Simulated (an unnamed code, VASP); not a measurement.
## Cross-check of LaBi between VASP and the unnamed code

Aim: how closely do two programs agree when they are given the same cell, functional and k mesh? The cell is taken from a series of VASP runs on this material, whose earlier steps may have relaxed, scaled or displaced it; both programs get it as it stands.

Main program and level: unnamed code; plane waves, with VASP 6.6.1 beside it; relaxation of cell and atoms at PBEsol, spin-orbit coupling.

### 1. Set-up

It takes space group Fm-3m (No. 225, cubic). Conventional cell: a = 6.565 Å, b = 6.565 Å, c = 6.565 Å, α = 90.00°, β = 90.00°, γ = 90.00°. Bi has 6 La at 3.28 Å nearest. La has 6 Bi at 3.28 Å nearest. Farther neighbours are not listed.

Structure file:

```cif
data_structure
_symmetry_space_group_name_H-M 'Fm-3m'
_symmetry_Int_Tables_number 225
_cell_length_a 6.5650
_cell_length_b 6.5650
_cell_length_c 6.5650
_cell_angle_alpha 90.000
_cell_angle_beta 90.000
_cell_angle_gamma 90.000
_cell_volume 282.95
loop_
_atom_site_label
_atom_site_type_symbol
_atom_site_symmetry_multiplicity
_atom_site_Wyckoff_symbol
_atom_site_fract_x
_atom_site_fract_y
_atom_site_fract_z
_atom_site_occupancy
Bi1 Bi 4 b 0.50000 0.00000 0.00000 1
La1 La 4 a 0.00000 0.00000 0.00000 1
```

### 2. VASP: relaxation of cell and atoms, PBEsol, spin-orbit coupling

The relaxed volume is the usual yardstick between codes: its relative difference is about their pressure difference at one cell divided by the bulk modulus.

Lines of VASP's logs that name or quote its potential files are left out.

File INCAR:

```
SYSTEM = LaBi
PREC = Accurate
ENCUT = 450
EDIFF = 1E-06
NELM = 100
ISMEAR = 1
SIGMA = 0.15
LREAL = .FALSE.
ALGO = Normal
GGA = PS
LNONCOLLINEAR = .TRUE.
MAGMOM = 0 0 0 0 0 0
NBANDS = 38
GGA_COMPAT = .FALSE.
LASPH = .TRUE.
LSORBIT = .TRUE.
LMAXMIX = 6
LORBIT = 11
LWAVE = .FALSE.
LCHARG = .FALSE.
KPAR = 2
IBRION = 2
NSW = 50
ISIF = 3
EDIFFG = -0.01
```

File POSCAR:

```
LaBi
1.0
    0.0000000000      3.2825000000      3.2825000000
    3.2825000000      0.0000000000      3.2825000000
    3.2825000000      3.2825000000      0.0000000000
Bi La
1 1
Direct
    0.5000000000      0.5000000000      0.5000000000
    0.0000000000      0.0000000000      0.0000000000
```

File KPOINTS:

```
Automatic mesh
0
Gamma
10 10 10
0 0 0
```

PAW data sets: Bi_d and La (PBE family, release 64).

Launch:

```bash
$ mpirun -np 2 vasp_ncl
```

Numbers of over 12 decimals in the logs are rounded to 6 here.

Output:

```text
[banner, memory and clock lines left out]
running    2 mpi-ranks, on    1 nodes
 distrk:  each k-point on    1 cores,    2 groups
 distr:  one band on    1 cores,    1 groups

 POSCAR found type information on POSCAR BiLa
 POSCAR found :  2 types and       2 ions
|                                                                             |
|               ----> ADVICE to this user running VASP <----                  |
|                                                                             |
|     You enforced a specific xc type in the INCAR file but a different       |
|     [... a line on the potential file left out ...]
|     I HOPE YOU KNOW WHAT YOU ARE DOING!                                     |
|                                                                             |

 LDA part: xc-table for (Slater+PW92), standard interpolation
 POSCAR, INCAR and KPOINTS ok, starting setup
 FFT: planning ... GRIDC
 FFT: planning ... GRID_SOFT
 FFT: planning ... GRID
 WAVECAR not read
 entering main loop
       N       E                     dE             d eps       ncg     rms          rms(c)
DAV:   1     0.312886111920E+03    0.31289E+03   -0.96660E+03  3596   0.173E+03
DAV:   2     0.411236701104E+02   -0.27176E+03   -0.26021E+03  4236   0.403E+02
DAV:   3    -0.897496407625E+01   -0.50099E+02   -0.48939E+02  4856   0.214E+02
DAV:   4    -0.125507218133E+02   -0.35758E+01   -0.35510E+01  6062   0.578E+01
DAV:   5    -0.128975138663E+02   -0.34679E+00   -0.34634E+00  6786   0.150E+01    0.301E+00
DAV:   6    -0.128771096344E+02    0.20404E-01   -0.55782E-01  6472   0.496E+00    0.161E+00
DAV:   7    -0.128553785889E+02    0.21731E-01   -0.95897E-02  6376   0.296E+00    0.723E-01
DAV:   8    -0.128562395869E+02   -0.86100E-03   -0.10074E-02  6848   0.916E-01    0.251E-01
DAV:   9    -0.128567721744E+02   -0.53259E-03   -0.11409E-03  6384   0.277E-01    0.131E-01
DAV:  10    -0.128571296356E+02   -0.35746E-03   -0.12696E-03  6112   0.227E-01    0.339E-02
DAV:  11    -0.128572013865E+02   -0.71751E-04   -0.29929E-04  7064   0.970E-02    0.234E-02
DAV:  12    -0.128572076308E+02   -0.62443E-05   -0.18880E-05  5960   0.288E-02    0.215E-02
DAV:  13    -0.128572289221E+02   -0.21291E-04   -0.10926E-04  5288   0.596E-02    0.571E-03
DAV:  14    -0.128572306361E+02   -0.17140E-05   -0.27843E-05  6120   0.297E-02    0.304E-03
DAV:  15    -0.128572306727E+02   -0.36577E-07   -0.19342E-06  4856   0.112E-02
   1 F= -.12857231E+02 E0= -.12857385E+02  d E =-.128572E+02  mag=     0.0000     0.0000    -0.0000
 curvature:   0.00 expect dE= 0.000E+00 dE for cont linesearch  0.000E+00
 trial: gam= 0.00000 g(F)=  0.810E-60 g(S)=  0.371E-02 ort = 0.000E+00 (trialstep = 0.100E+01)
 search vector abs. value=  0.371E-02
 bond charge predicted
       N       E                     dE             d eps       ncg     rms          rms(c)
DAV:   1    -0.129255157139E+02   -0.68285E-01   -0.19834E+00  4482   0.175E+01    0.131E+00
DAV:   2    -0.128687607842E+02    0.56755E-01   -0.14095E-01  4908   0.617E+00    0.561E-01
DAV:   3    -0.128576170203E+02    0.11144E-01   -0.65641E-02  5282   0.336E+00    0.734E-02
DAV:   4    -0.128578240689E+02   -0.20705E-03   -0.39555E-03  5938   0.861E-01    0.416E-02
DAV:   5    -0.128578394628E+02   -0.15394E-04   -0.36546E-04  6606   0.193E-01    0.311E-02
DAV:   6    -0.128578634153E+02   -0.23953E-04   -0.18428E-04  5852   0.132E-01    0.151E-02
DAV:   7    -0.128578679044E+02   -0.44890E-05   -0.29444E-05  6448   0.487E-02    0.619E-03
DAV:   8    -0.128578703961E+02   -0.24917E-05   -0.25425E-05  5676   0.572E-02    0.639E-03
DAV:   9    -0.128578683230E+02    0.20731E-05   -0.65973E-06  5730   0.376E-02    0.199E-03
DAV:  10    -0.128578684628E+02   -0.13985E-06   -0.47016E-07  3514   0.901E-03
   2 F= -.12857868E+02 E0= -.12857977E+02  d E =-.637790E-03  mag=    -0.0000     0.0000     0.0000
 trial-energy change:   -0.000638  1 .order   -0.000565   -0.003706    0.002577
 step:   0.6065(harm=  0.5899)  dis= 0.00000  next Energy=   -12.858371 (dE=-0.114E-02)
 bond charge predicted
       N       E                     dE             d eps       ncg     rms          rms(c)
DAV:   1    -0.128688258575E+02   -0.10958E-01   -0.31056E-01  4396   0.706E+00    0.511E-01
DAV:   2    -0.128600464667E+02    0.87794E-02   -0.21503E-02  4736   0.240E+00    0.219E-01
DAV:   3    -0.128583534564E+02    0.16930E-02   -0.10276E-02  5182   0.134E+00    0.308E-02
DAV:   4    -0.128583680983E+02   -0.14642E-04   -0.58854E-04  5894   0.344E-01    0.172E-02
DAV:   5    -0.128583639457E+02    0.41526E-05   -0.58747E-05  6586   0.783E-02    0.129E-02
DAV:   6    -0.128583564601E+02    0.74856E-05   -0.33540E-05  5674   0.571E-02    0.668E-03
DAV:   7    -0.128583551939E+02    0.12662E-05   -0.42621E-06  5298   0.180E-02    0.268E-03
DAV:   8    -0.128583547934E+02    0.40047E-06   -0.46501E-06  5676   0.246E-02
   3 F= -.12858355E+02 E0= -.12858482E+02  d E =-.112412E-02  mag=     0.0000     0.0000    -0.0000
 curvature:  -0.29 expect dE=-0.450E-05 dE for cont linesearch -0.450E-05
 trial: gam=-0.06010 g(F)=  0.528E-59 g(S)=  0.153E-04 ort = 0.238E-03 (trialstep = 0.921E+00)
 search vector abs. value=  0.632E-07
 reached required accuracy - stopping structural energy minimisation
```

OUTCAR, selected parts (step 2):

```text
ion  position               nearest neighbor table
   1  0.500  0.500  0.500-   2 3.28   2 3.28   2 3.28   2 3.28   2 3.28   2 3.28
   2  0.000  0.000  0.000-   1 3.28   1 3.28   1 3.28   1 3.28   1 3.28   1 3.28

  LATTYP: Found a face centered cubic cell.
 ALAT       =     6.5650000000

 Subroutine GETGRP returns: Found 48 space group operations
 (whereof 48 operations were pure point group operations)

The static configuration has the point symmetry O_h .

 Found     47 irreducible k-points:

   k-points           NKPTS =     47   k-points in BZ     NKDIM =     47   number of bands    NBANDS=     38

   dimension x,y,z NGX =    32 NGY =   32 NGZ =   32
   dimension x,y,z NGXF=    64 NGYF=   64 NGZF=   64

   ENCUT  =  450.0 eV  33.07 Ry    5.75 a.u.   8.03  8.03  8.03*2*pi/ulx,y,z

   NELECT =      26.0000    total number of electrons

 k-points in reciprocal lattice and weights: Automatic mesh
   0.00000000  0.00000000  0.00000000       0.001
   0.10000000  0.00000000  0.00000000       0.008
   0.20000000  0.00000000  0.00000000       0.008
   0.30000000  0.00000000  0.00000000       0.008
   0.40000000  0.00000000  0.00000000       0.008
   0.50000000  0.00000000  0.00000000       0.004
   0.10000000  0.10000000  0.00000000       0.006
   0.20000000  0.10000000  0.00000000       0.024
   0.30000000  0.10000000  0.00000000       0.024
[...]
-0.30000000  0.40000000  0.20000000       0.024
  -0.30000000  0.50000000  0.20000000       0.012

 average (electrostatic) potential at core
       1-102.4286       2 -97.1588

 E-fermi :   7.1338

 k-point     1 :       0.0000    0.0000    0.0000
  band No.  band energies     occupation
    ...
     18      -8.6649      1.00000
     19      -3.5790      1.00000
     20      -3.5790      1.00000
     21       5.9614      1.00000
     22       5.9614      1.00000
     23       7.5891     -0.00008
     24       7.5891     -0.00008
     25       7.5891     -0.00008
     26       7.5891     -0.00008
     27       8.0551     -0.00000
    ...

 k-point     2 :       0.1000    0.0000    0.0000
  band No.  band energies     occupation
    ...
     20      -3.4804      1.00000
     21       5.6284      1.00000
     22       5.6284      1.00000
     23       6.9725      1.03129
     24       6.9725      1.03129
     25       7.1884      0.21362
     26       7.1884      0.21362
     27       8.1092     -0.00000
     28       8.1092     -0.00000
     29       8.1911     -0.00000
    ...

 k-point     3 :       0.2000    0.0000    0.0000
  band No.  band energies     occupation
    ...
     22       4.9050      1.00000
     23       6.0920      1.00000
     24       6.0920      1.00000
     25       6.5468      1.00000
     26       6.5468      1.00000
     27       8.1483     -0.00000
     28       8.1483     -0.00000
     29       8.4383     -0.00000
     30       8.4383     -0.00000
     31       8.4871     -0.00000
    ...

  Total       -0.0145348     -0.0145348     -0.0145348      0.0000000      0.0000000     -0.0000000
  in kB       -0.3325044     -0.3325044     -0.3325044      0.0000000      0.0000000     -0.0000000
  external PRESSURE =      -0.3325044 kB  Pullay stress =       0.0000000 kB

  energy-cutoff  :      450.00
  volume of cell :       70.04
      direct lattice vectors                 reciprocal lattice vectors
    -0.000000000  3.271631423  3.271631423    -0.152828951  0.152828951  0.152828951
     3.271631423  0.000000000  3.271631423     0.152828951 -0.152828951  0.152828951
     3.271631423  3.271631423 -0.000000000     0.152828951  0.152828951 -0.152828951

 POSITION                                       TOTAL-FORCE (eV/Angst)
 -----------------------------------------------------------------------------------
      3.27163      3.27163      3.27163        -0.000000     -0.000000     -0.000000
      0.00000      0.00000      0.00000         0.000000      0.000000      0.000000
 -----------------------------------------------------------------------------------
    total drift:                               -0.000000     -0.000000     -0.000000

  FREE ENERGIE OF THE ION-ELECTRON SYSTEM (eV)
  ---------------------------------------------------
  free  energy   TOTEN  =       -12.8583547934 eV

  energy  without entropy=      -12.8587376412  energy(sigma->0) =      -12.85848241

 reached required accuracy - stopping structural energy minimisation

 Spin-Orbit-Coupling matrix elements
 Ion:    1  E_soc:     -1.5972525
 Ion:    2  E_soc:     -0.6138024

 total charge
# of ion       s       p       d       f       tot
--------------------------------------------------
    1        1.429   1.726   9.885   0.000  13.040
    2        2.028   5.629   0.717   0.116   8.489
--------------------------------------------------
tot          3.457   7.355  10.602   0.116  21.529

 magnetization (x)
# of ion       s       p       d       f       tot
--------------------------------------------------
    1       -0.000   0.000  -0.000   0.000  -0.000
    2        0.000   0.000  -0.000   0.000   0.000
--------------------------------------------------
tot         -0.000   0.000  -0.000   0.000  -0.000

 magnetization (y)
# of ion       s       p       d       f       tot
--------------------------------------------------
    1        0.000   0.000   0.000   0.000   0.000
    2        0.000   0.000  -0.000  -0.000   0.000
--------------------------------------------------
tot          0.000   0.000  -0.000  -0.000   0.000

 magnetization (z)
# of ion       s       p       d       f       tot
--------------------------------------------------
    1        0.000   0.000  -0.000   0.000   0.000
    2       -0.000   0.000  -0.000   0.000  -0.000
--------------------------------------------------
tot          0.000   0.000  -0.000   0.000   0.000

[... 3 further parts left out ...]
```

CONTCAR:

```
LaBi
   1.00000000000000
    -0.0000000000000000    3.2716314227511232    3.2716314227511232
     3.2716314227511232    0.0000000000000000    3.2716314227511232
     3.2716314227511232    3.2716314227511232   -0.0000000000000000
  Bi              La
     1     1
Direct
     0.5000000000000000    0.5000000000000000    0.5000000000000000
     0.0000000000000000    0.0000000000000000    0.0000000000000000
```

(Continued in part 2 of 2.)

[Lines on the potential files, build, host, timing and source positions are cut from VASP's logs without a mark.]

[Logs are printed without paths, hosts, clocks, repeated set-up lines and the standing remarks that a program may print on its own settings, such as how far it seeks lower states.]

[Hosts, paths, dates, database ids (printed as entryN), source tags and the programs' standing remarks are cut or masked in the printed files.]
